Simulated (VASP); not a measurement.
# CuI (F-43m) in VASP: further runs

The runs below take CuI through single point, with PBE, HF, HSE06.

Everything below comes from runs of VASP 6.6.1. Logs are shortened: lines on timing, memory, paths and dates and some standing lists are left out, and cuts for length are marked.

## (1) The cell of the first run

The structure is cubic, space group F-43m (No. 216). Conventional cell: a = 6.079 Å, b = 6.079 Å, c = 6.079 Å, α = 90.00°, β = 90.00°, γ = 90.00°. Within 3.5 Å of Cu (site symmetry -43m) lie 4 I at 2.63 Å. I (site symmetry -43m) has 4 Cu at 2.63 Å within 3.5 Å.

## (2) Single point, PBE

The input, INCAR:

```
SYSTEM = CuI
ALGO     = Normal         ! electronic algorithm
EDIFF    = 1E-7           ! SCF threshold, eV
ENCUT    = 520            ! plane-wave cutoff, eV
GGA      = PE             ! functional
ISIF     = 2              ! what is computed and relaxed
ISMEAR   = 0              ! smearing method
LASPH    = .True.         ! aspherical terms in the spheres
LCHARG   = .False.        ! write CHGCAR
LREAL    = .False.        ! projectors in reciprocal space
LUSENCCL = .False.      
LWAVE    = .False.        ! write WAVECAR
NBANDS   = 16             ! bands
NELM     = 60             ! most SCF steps
PREC     = Accurate       ! precision mode
SIGMA    = 0.01           ! smearing width, eV
```

The input, KPOINTS:

```
k-points
0
Gamma
  4 4 4
  0 0 0
```

The input, POSCAR:

```
CuI
1.0
    0.0000000000      3.0394499060      3.0394499060
    3.0394499060      0.0000000000      3.0394499060
    3.0394499060      3.0394499060      0.0000000000
Cu I
1 1
Direct
    0.2500000000      0.2500000000      0.2500000000
    0.0000000000      0.0000000000      0.0000000000
```

Potentials or basis: VASP PAW PBE potentials, release 64 (Cu, I).

Command:

```
$ cat potpaw_PBE.64/Cu/POTCAR potpaw_PBE.64/I/POTCAR > POTCAR
$ mpirun -np 1 vasp_std > vasp.out
```

OUTCAR:

```text
SYSTEM = CuI
   EDIFF = 1E-7
   ENCUT = 520
   GGA = PE
   ISIF = 2
   ISMEAR = 0
   LASPH = .True.
   LREAL = .False.
   NELM = 60
   PREC = Accurate

 ion  position               nearest neighbor table
   1  0.250  0.250  0.250-   2 2.63   2 2.63   2 2.63   2 2.63
   2  0.000  0.000  0.000-   1 2.63   1 2.63   1 2.63   1 2.63

  LATTYP: Found a face centered cubic cell.
 ALAT       =     6.0788998120

  Lattice vectors:

 A1 = (   0.0000000000,   3.0394499060,   3.0394499060)
 A2 = (   3.0394499060,   0.0000000000,   3.0394499060)
 A3 = (   3.0394499060,   3.0394499060,   0.0000000000)

Analysis of symmetry for initial positions (statically):
=====================================================================
 Subroutine PRICEL returns:
 Original cell was already a primitive cell.

 Routine SETGRP: Setting up the symmetry group for a
 face centered cubic supercell.

 Subroutine GETGRP returns: Found 24 space group operations
 (whereof 24 operations were pure point group operations)
 out of a pool of 48 trial point group operations.

The static configuration has the point symmetry T_d .

Analysis of symmetry for dynamics (positions and initial velocities):
=====================================================================
 Subroutine PRICEL returns:
 Original cell was already a primitive cell.

 Routine SETGRP: Setting up the symmetry group for a
 face centered cubic supercell.

 Subroutine GETGRP returns: Found 24 space group operations
 (whereof 24 operations were pure point group operations)
 out of a pool of 48 trial point group operations.

The dynamic configuration has the point symmetry T_d .

 Subroutine INISYM returns: Found 24 space group operations
 (whereof 24 operations are pure point group operations),
 and found     1 'primitive' translations

----------------------------------------------------------------------------------------

                                     Primitive cell

  volume of cell :      56.1584

  direct lattice vectors                    reciprocal lattice vectors
     0.000000000  3.039449906  3.039449906    -0.164503451  0.164503451  0.164503451
     3.039449906  0.000000000  3.039449906     0.164503451 -0.164503451  0.164503451
     3.039449906  3.039449906  0.000000000     0.164503451  0.164503451 -0.164503451

  length of vectors
     4.298431279  4.298431279  4.298431279     0.284928336  0.284928336  0.284928336

[... 62 lines left out ...]
   NELM   =     60;   NELMIN=  2; NELMDL= -5     # of ELM steps
   EDIFF  = 0.1E-06   stopping-criterion for ELM
   LREAL  =      F    real-space projection
   EDIFFG = 0.1E-05   stopping-criterion for IOM
   NSW    =      0    number of steps for IOM
   IBRION =     -1    ionic relax: 0-MD 1-quasi-New 2-CG
   NFREE  =      0    steps in history (QN), initial steepest desc. (CG)
   ISIF   =      2    stress and relaxation
   ISYM   =      2    0-nonsym 1-usesym 2-fastsym
   POTIM  = 0.5000    time-step for ionic-motion
   TEBEG  =    0.0;   TEEND  =   0.0 temperature during run
   PSTRESS=    0.0 pullay stress
   NELECT =      18.0000    total number of electrons
   NUPDOWN=      -1.0000    fix difference up-down
   EMIN   =  10.00;   EMAX   =-10.00  energy-range for DOS
   EFERMI =   0.00;   METHOD = LEGACY
   ISMEAR =     0;   SIGMA  =   0.01  broadening in eV -4-tet -1-fermi 0-gaus
   EFERMI_NEDOS =   21; number of points for ismear=-14 and -15
   IALGO  =     38    algorithm
   IMIX   =      4    mixing-type and parameters
     AMIX     =   0.40;   BMIX     =  1.00
     AMIX_MAG =   1.60;   BMIX_MAG =  1.00
  volume/ion in A,a.u.               =      28.08       189.49
  Fermi-wavevector in a.u.,A,eV,Ry     =   1.120368  2.117188 17.078364  1.255224
  Thomas-Fermi vector in A             =   2.257014
   LORBIT       =      0    0 simple, 1 ext, 2 COOP (PROOUT), +10 PAW based schemes
   GGA     = PE    functional components
   LHFCALC =     F    Hartree Fock is set to
   AEXX    =    0.0000 exact exchange contribution
   IVDW    =     0    specifies the selected vdW correction
   LEPSILON=     F    determine dielectric tensor
   LRPA    =     F    only Hartree local field effects (RPA)
 non-spin polarized calculation
 Gauss-broadening in eV      SIGMA  =   0.01
  energy-cutoff  :      520.00
  volume of cell :       56.16
 maximum number of plane-waves:      1540
   NGX = 15   NGY = 15   NGZ = 15

 number of electron      18.0000012 magnetization

 Free energy of the ion-electron system (eV)
  ---------------------------------------------------
  ext. energy  EPLUGINS =         0.00000000
  ---------------------------------------------------
  free energy    TOTEN  =        -5.52933225 eV

  energy without entropy =       -5.52933225  energy(sigma->0) =       -5.52933225

 E-fermi :   4.4433     XC(G=0):  -8.8920

 val. band max:        4.3589949947   @ k =   0.0000   0.0000   0.0000
 cond. band min:       5.4783471863   @ k =   0.0000   0.0000   0.0000
 fundamental gap:      1.1193521916
 Fermi energy:         4.4433381747

 k-point     1 :       0.0000    0.0000    0.0000
  band No.  band energies     occupation
      1      -9.6040      2.00000
      2       0.7549      2.00000
      3       0.7549      2.00000
      4       0.7549      2.00000
      5       2.5349      2.00000
      6       2.5349      2.00000
[... 129 lines left out ...]
      3      -0.1216      2.00000
      4       0.5537      2.00000
      5       2.4744      2.00000
      6       2.4913      2.00000
[... 8 lines left out ...]
     15      15.8648      0.00000
     16      16.3252      0.00000

------------------------ aborting loop because EDIFF is reached ----------------------------------------

  FORCE on cell =-STRESS in cart. coord.  units (eV):
  Direction    XX          YY          ZZ          XY          YZ          ZX
  --------------------------------------------------------------------------------------
  -------------------------------------------------------------------------------------
  Total        0.0998739      0.0998739      0.0998739      0.0000000      0.0000000     -0.0000000
  in kB        2.8493625      2.8493625      2.8493625      0.0000000      0.0000000     -0.0000000
  external PRESSURE =       2.8493625 kB  Pullay stress =       0.0000000 kB

 VOLUME and BASIS-vectors are now :
 -----------------------------------------------------------------------------
  energy-cutoff  :      520.00
  volume of cell :       56.16
      direct lattice vectors                 reciprocal lattice vectors
     0.000000000  3.039449906  3.039449906    -0.164503451  0.164503451  0.164503451
     3.039449906  0.000000000  3.039449906     0.164503451 -0.164503451  0.164503451
     3.039449906  3.039449906  0.000000000     0.164503451  0.164503451 -0.164503451

 POSITION                                       TOTAL-FORCE (eV/Angst)
 -----------------------------------------------------------------------------------
      1.51972      1.51972      1.51972         0.000000      0.000000      0.000000
      0.00000      0.00000      0.00000         0.000000     -0.000000     -0.000000
 -----------------------------------------------------------------------------------
    total drift:                                0.000001      0.000001      0.000001

  FREE ENERGIE OF THE ION-ELECTRON SYSTEM (eV)
  ---------------------------------------------------
  free  energy   TOTEN  =        -5.5293322530 eV

  energy  without entropy=       -5.5293322530  energy(sigma->0) =       -5.52933225
```

It took 19 s on 1 × NVIDIA H100 80GB with 1 thread of AMD EPYC 7R13 (Zen 3), shared host; peak memory 1.3 GiB.

Results:

* Free energy: -5.5293 eV
* Pressure: 0.3 GPa
* Band gap on the k mesh: 1.12 eV

Caveat: the k points lie up to 0.45 Å⁻¹ apart; spin-orbit coupling is left out, which moves the levels of the heavy elements.

## (3) Single point, HF

This run uses another cell than the first one, of 27.86 Å³/atom.

The input, POSCAR:

```
CuI
1.0
    0.0000000000      3.0315000000      3.0315000000
    3.0315000000      0.0000000000      3.0315000000
    3.0315000000      3.0315000000      0.0000000000
Cu I
1 1
Direct
    0.2500000000      0.2500000000      0.2500000000
    0.0000000000      0.0000000000      0.0000000000
```

The input, INCAR.step1:

```
SYSTEM = CuI
  PREC = Accurate
  ENCUT = 520
  EDIFF = 1E-5
  ISMEAR = 0
  SIGMA = 0.01
  LREAL = .FALSE.
  LASPH = .TRUE.
  NELM = 60
  ALGO = Normal
  ISIF = 2
  LWAVE = .TRUE.
  GGA = PE
  NBANDS = 16
  LUSENCCL = .FALSE.
```

The input, INCAR.step2:

```
SYSTEM = CuI
  PREC = Accurate
  ENCUT = 520
  EDIFF = 1E-7
  ISMEAR = 0
  SIGMA = 0.01
  LREAL = .FALSE.
  LASPH = .TRUE.
  NELM = 60
  ALGO = Normal
  ISIF = 2
  LWAVE = .FALSE.
  LCHARG = .TRUE.
  GGA = PE
  LHFCALC = .TRUE.
  AEXX = 1.0
  ALDAC = 0.0
  AGGAC = 0.0
  PRECFOCK = Normal
  LELF = .TRUE.
  LVHAR = .TRUE.
  ISTART = 1
  NBANDS = 16
  LUSENCCL = .FALSE.
```

The input, KPOINTS:

```
regular mesh
0
G
  4 4 4
  0 0 0
```

Potentials or basis: VASP PAW PBE potentials, release 64 (Cu, I).

Command:

```
$ cat potpaw_PBE.64/Cu/POTCAR potpaw_PBE.64/I/POTCAR > POTCAR
$ cp INCAR.step1 INCAR
$ mpirun -np 1 vasp_std > vasp.out
$ cp INCAR.step2 INCAR
$ mpirun -np 1 vasp_std > vasp.out
```

It took 14 min on 1 × NVIDIA H100 80GB with 1 thread of AMD EPYC 7R13 (Zen 3), shared host; peak memory 1.3 GiB.

The run converged. Its results:

```
Free energy            : -10.6494 eV
Pressure               : 8.3 GPa
Band gap on the k mesh : 9.85 eV
```

Levels at points of the mesh, in eV from the valence-band top:
```tsv
k point	band 7	band 8	band 9	band 10	band 11	band 12
(0.00, 0.00, 0.00)	0.00	0.00	0.00	9.85	13.63	13.63
(0.50, 0.00, 0.00)	-5.08	-1.00	-1.00	10.89	13.96	13.96
(0.50, 0.50, 0.00)	-4.10	-2.58	-2.58	10.35	11.33	18.91
```

Caveat: the k points lie up to 0.45 Å⁻¹ apart; the PAW data sets were made with another functional, which shifts forces and pressure a little; spin-orbit coupling is left out, which moves the levels of the heavy elements.

## (4) Single point, HSE06

The input, POSCAR:

```
CuI
1.0
    0.0000000000      3.0394499060      3.0394499060
    3.0394499060      0.0000000000      3.0394499060
    3.0394499060      3.0394499060      0.0000000000
Cu I
1 1
Direct
    0.2500000000      0.2500000000      0.2500000000
    0.0000000000      0.0000000000      0.0000000000
```

The input, INCAR.step1:

```
SYSTEM = CuI
PREC = Accurate
ENCUT = 520
EDIFF = 1E-5
ISMEAR = 0
SIGMA = 0.01
LREAL = .FALSE.
LASPH = .TRUE.
NELM = 60
ALGO = Normal
ISIF = 2
LWAVE = .TRUE.
LCHARG = .FALSE.
GGA = PE
NBANDS = 16
LUSENCCL = .FALSE.
```

The input, INCAR.step2:

```
SYSTEM = CuI
PREC = Accurate
ENCUT = 520
EDIFF = 1E-6
ISMEAR = 0
SIGMA = 0.01
LREAL = .FALSE.
LASPH = .TRUE.
NELM = 60
ALGO = Normal
ISIF = 2
LWAVE = .FALSE.
LCHARG = .FALSE.
GGA = PE
LHFCALC = .TRUE.
HFSCREEN = 0.2079
PRECFOCK = Normal
ISTART = 1
NBANDS = 16
LUSENCCL = .FALSE.
```

KPOINTS is that of step 3.

Command:

```
$ cat potpaw_PBE.64/Cu/POTCAR potpaw_PBE.64/I/POTCAR > POTCAR
$ cp INCAR.step1 INCAR
$ mpirun -np 1 vasp_std > vasp.out
$ cp INCAR.step2 INCAR
$ mpirun -np 1 vasp_std > vasp.out
```

It took 9.6 min on 1 × NVIDIA H100 80GB with 1 thread of AMD EPYC 7R13 (Zen 3), shared host; peak memory 1.3 GiB.

It converged, with:

| Item | Value |
| --- | --- |
| Free energy | -6.4374 eV |
| Pressure | 0.3 GPa |
| Band gap on the k mesh | 2.58 eV |

Levels at points of the mesh, in eV from the valence-band top:
| k point | band 7 | band 8 | band 9 | band 10 | band 11 | band 12 |
| --- | --- | --- | --- | --- | --- | --- |
| (0.00, 0.00, 0.00) | 0.00 | 0.00 | 0.00 | 2.58 | 6.32 | 6.32 |
| (0.50, 0.00, 0.00) | -2.37 | -0.82 | -0.82 | 3.60 | 6.82 | 6.82 |
| (0.50, 0.50, 0.00) | -2.25 | -1.91 | -1.91 | 3.91 | 4.28 | 10.81 |

Caveat: the k points lie up to 0.45 Å⁻¹ apart; the PAW data sets were made with another functional, which shifts forces and pressure a little; spin-orbit coupling is left out, which moves the levels of the heavy elements.

## (5) The runs side by side

| level | cell | grid for exact exchange (PRECFOCK) | share of exact exchange | screening parameter | gap on the mesh (eV) | pressure (GPa) |
| --- | --- | --- | --- | --- | --- | --- |
| PBE | a = 4.298 Å, angles 60.0°, 2 atoms | - | - | - | 1.12 | 0.3 |
| HF | a = 4.287 Å, angles 60.0°, 2 atoms | Normal | 1 | - | 9.85 | 8.3 |
| HSE06 | a = 4.298 Å, angles 60.0°, 2 atoms | Normal | 0.25 | 0.2079 1/Å | 2.58 | 0.3 |

Alike in all rows: task single point; potentials or basis VASP PAW PBE potentials, release 64 (Cu, I); no spin polarisation; k mesh 4 × 4 × 4; cutoff (eV) 520; smearing gaussian 0.01 eV.

Caveats: all runs use coarse meshes; spin-orbit coupling is left out, which moves the levels of the heavy elements; the PAW data sets were made with another functional, which shifts forces and pressure a little (at least some runs).

Total energies depend on the potentials used, so only differences within one code and one set of settings carry meaning.
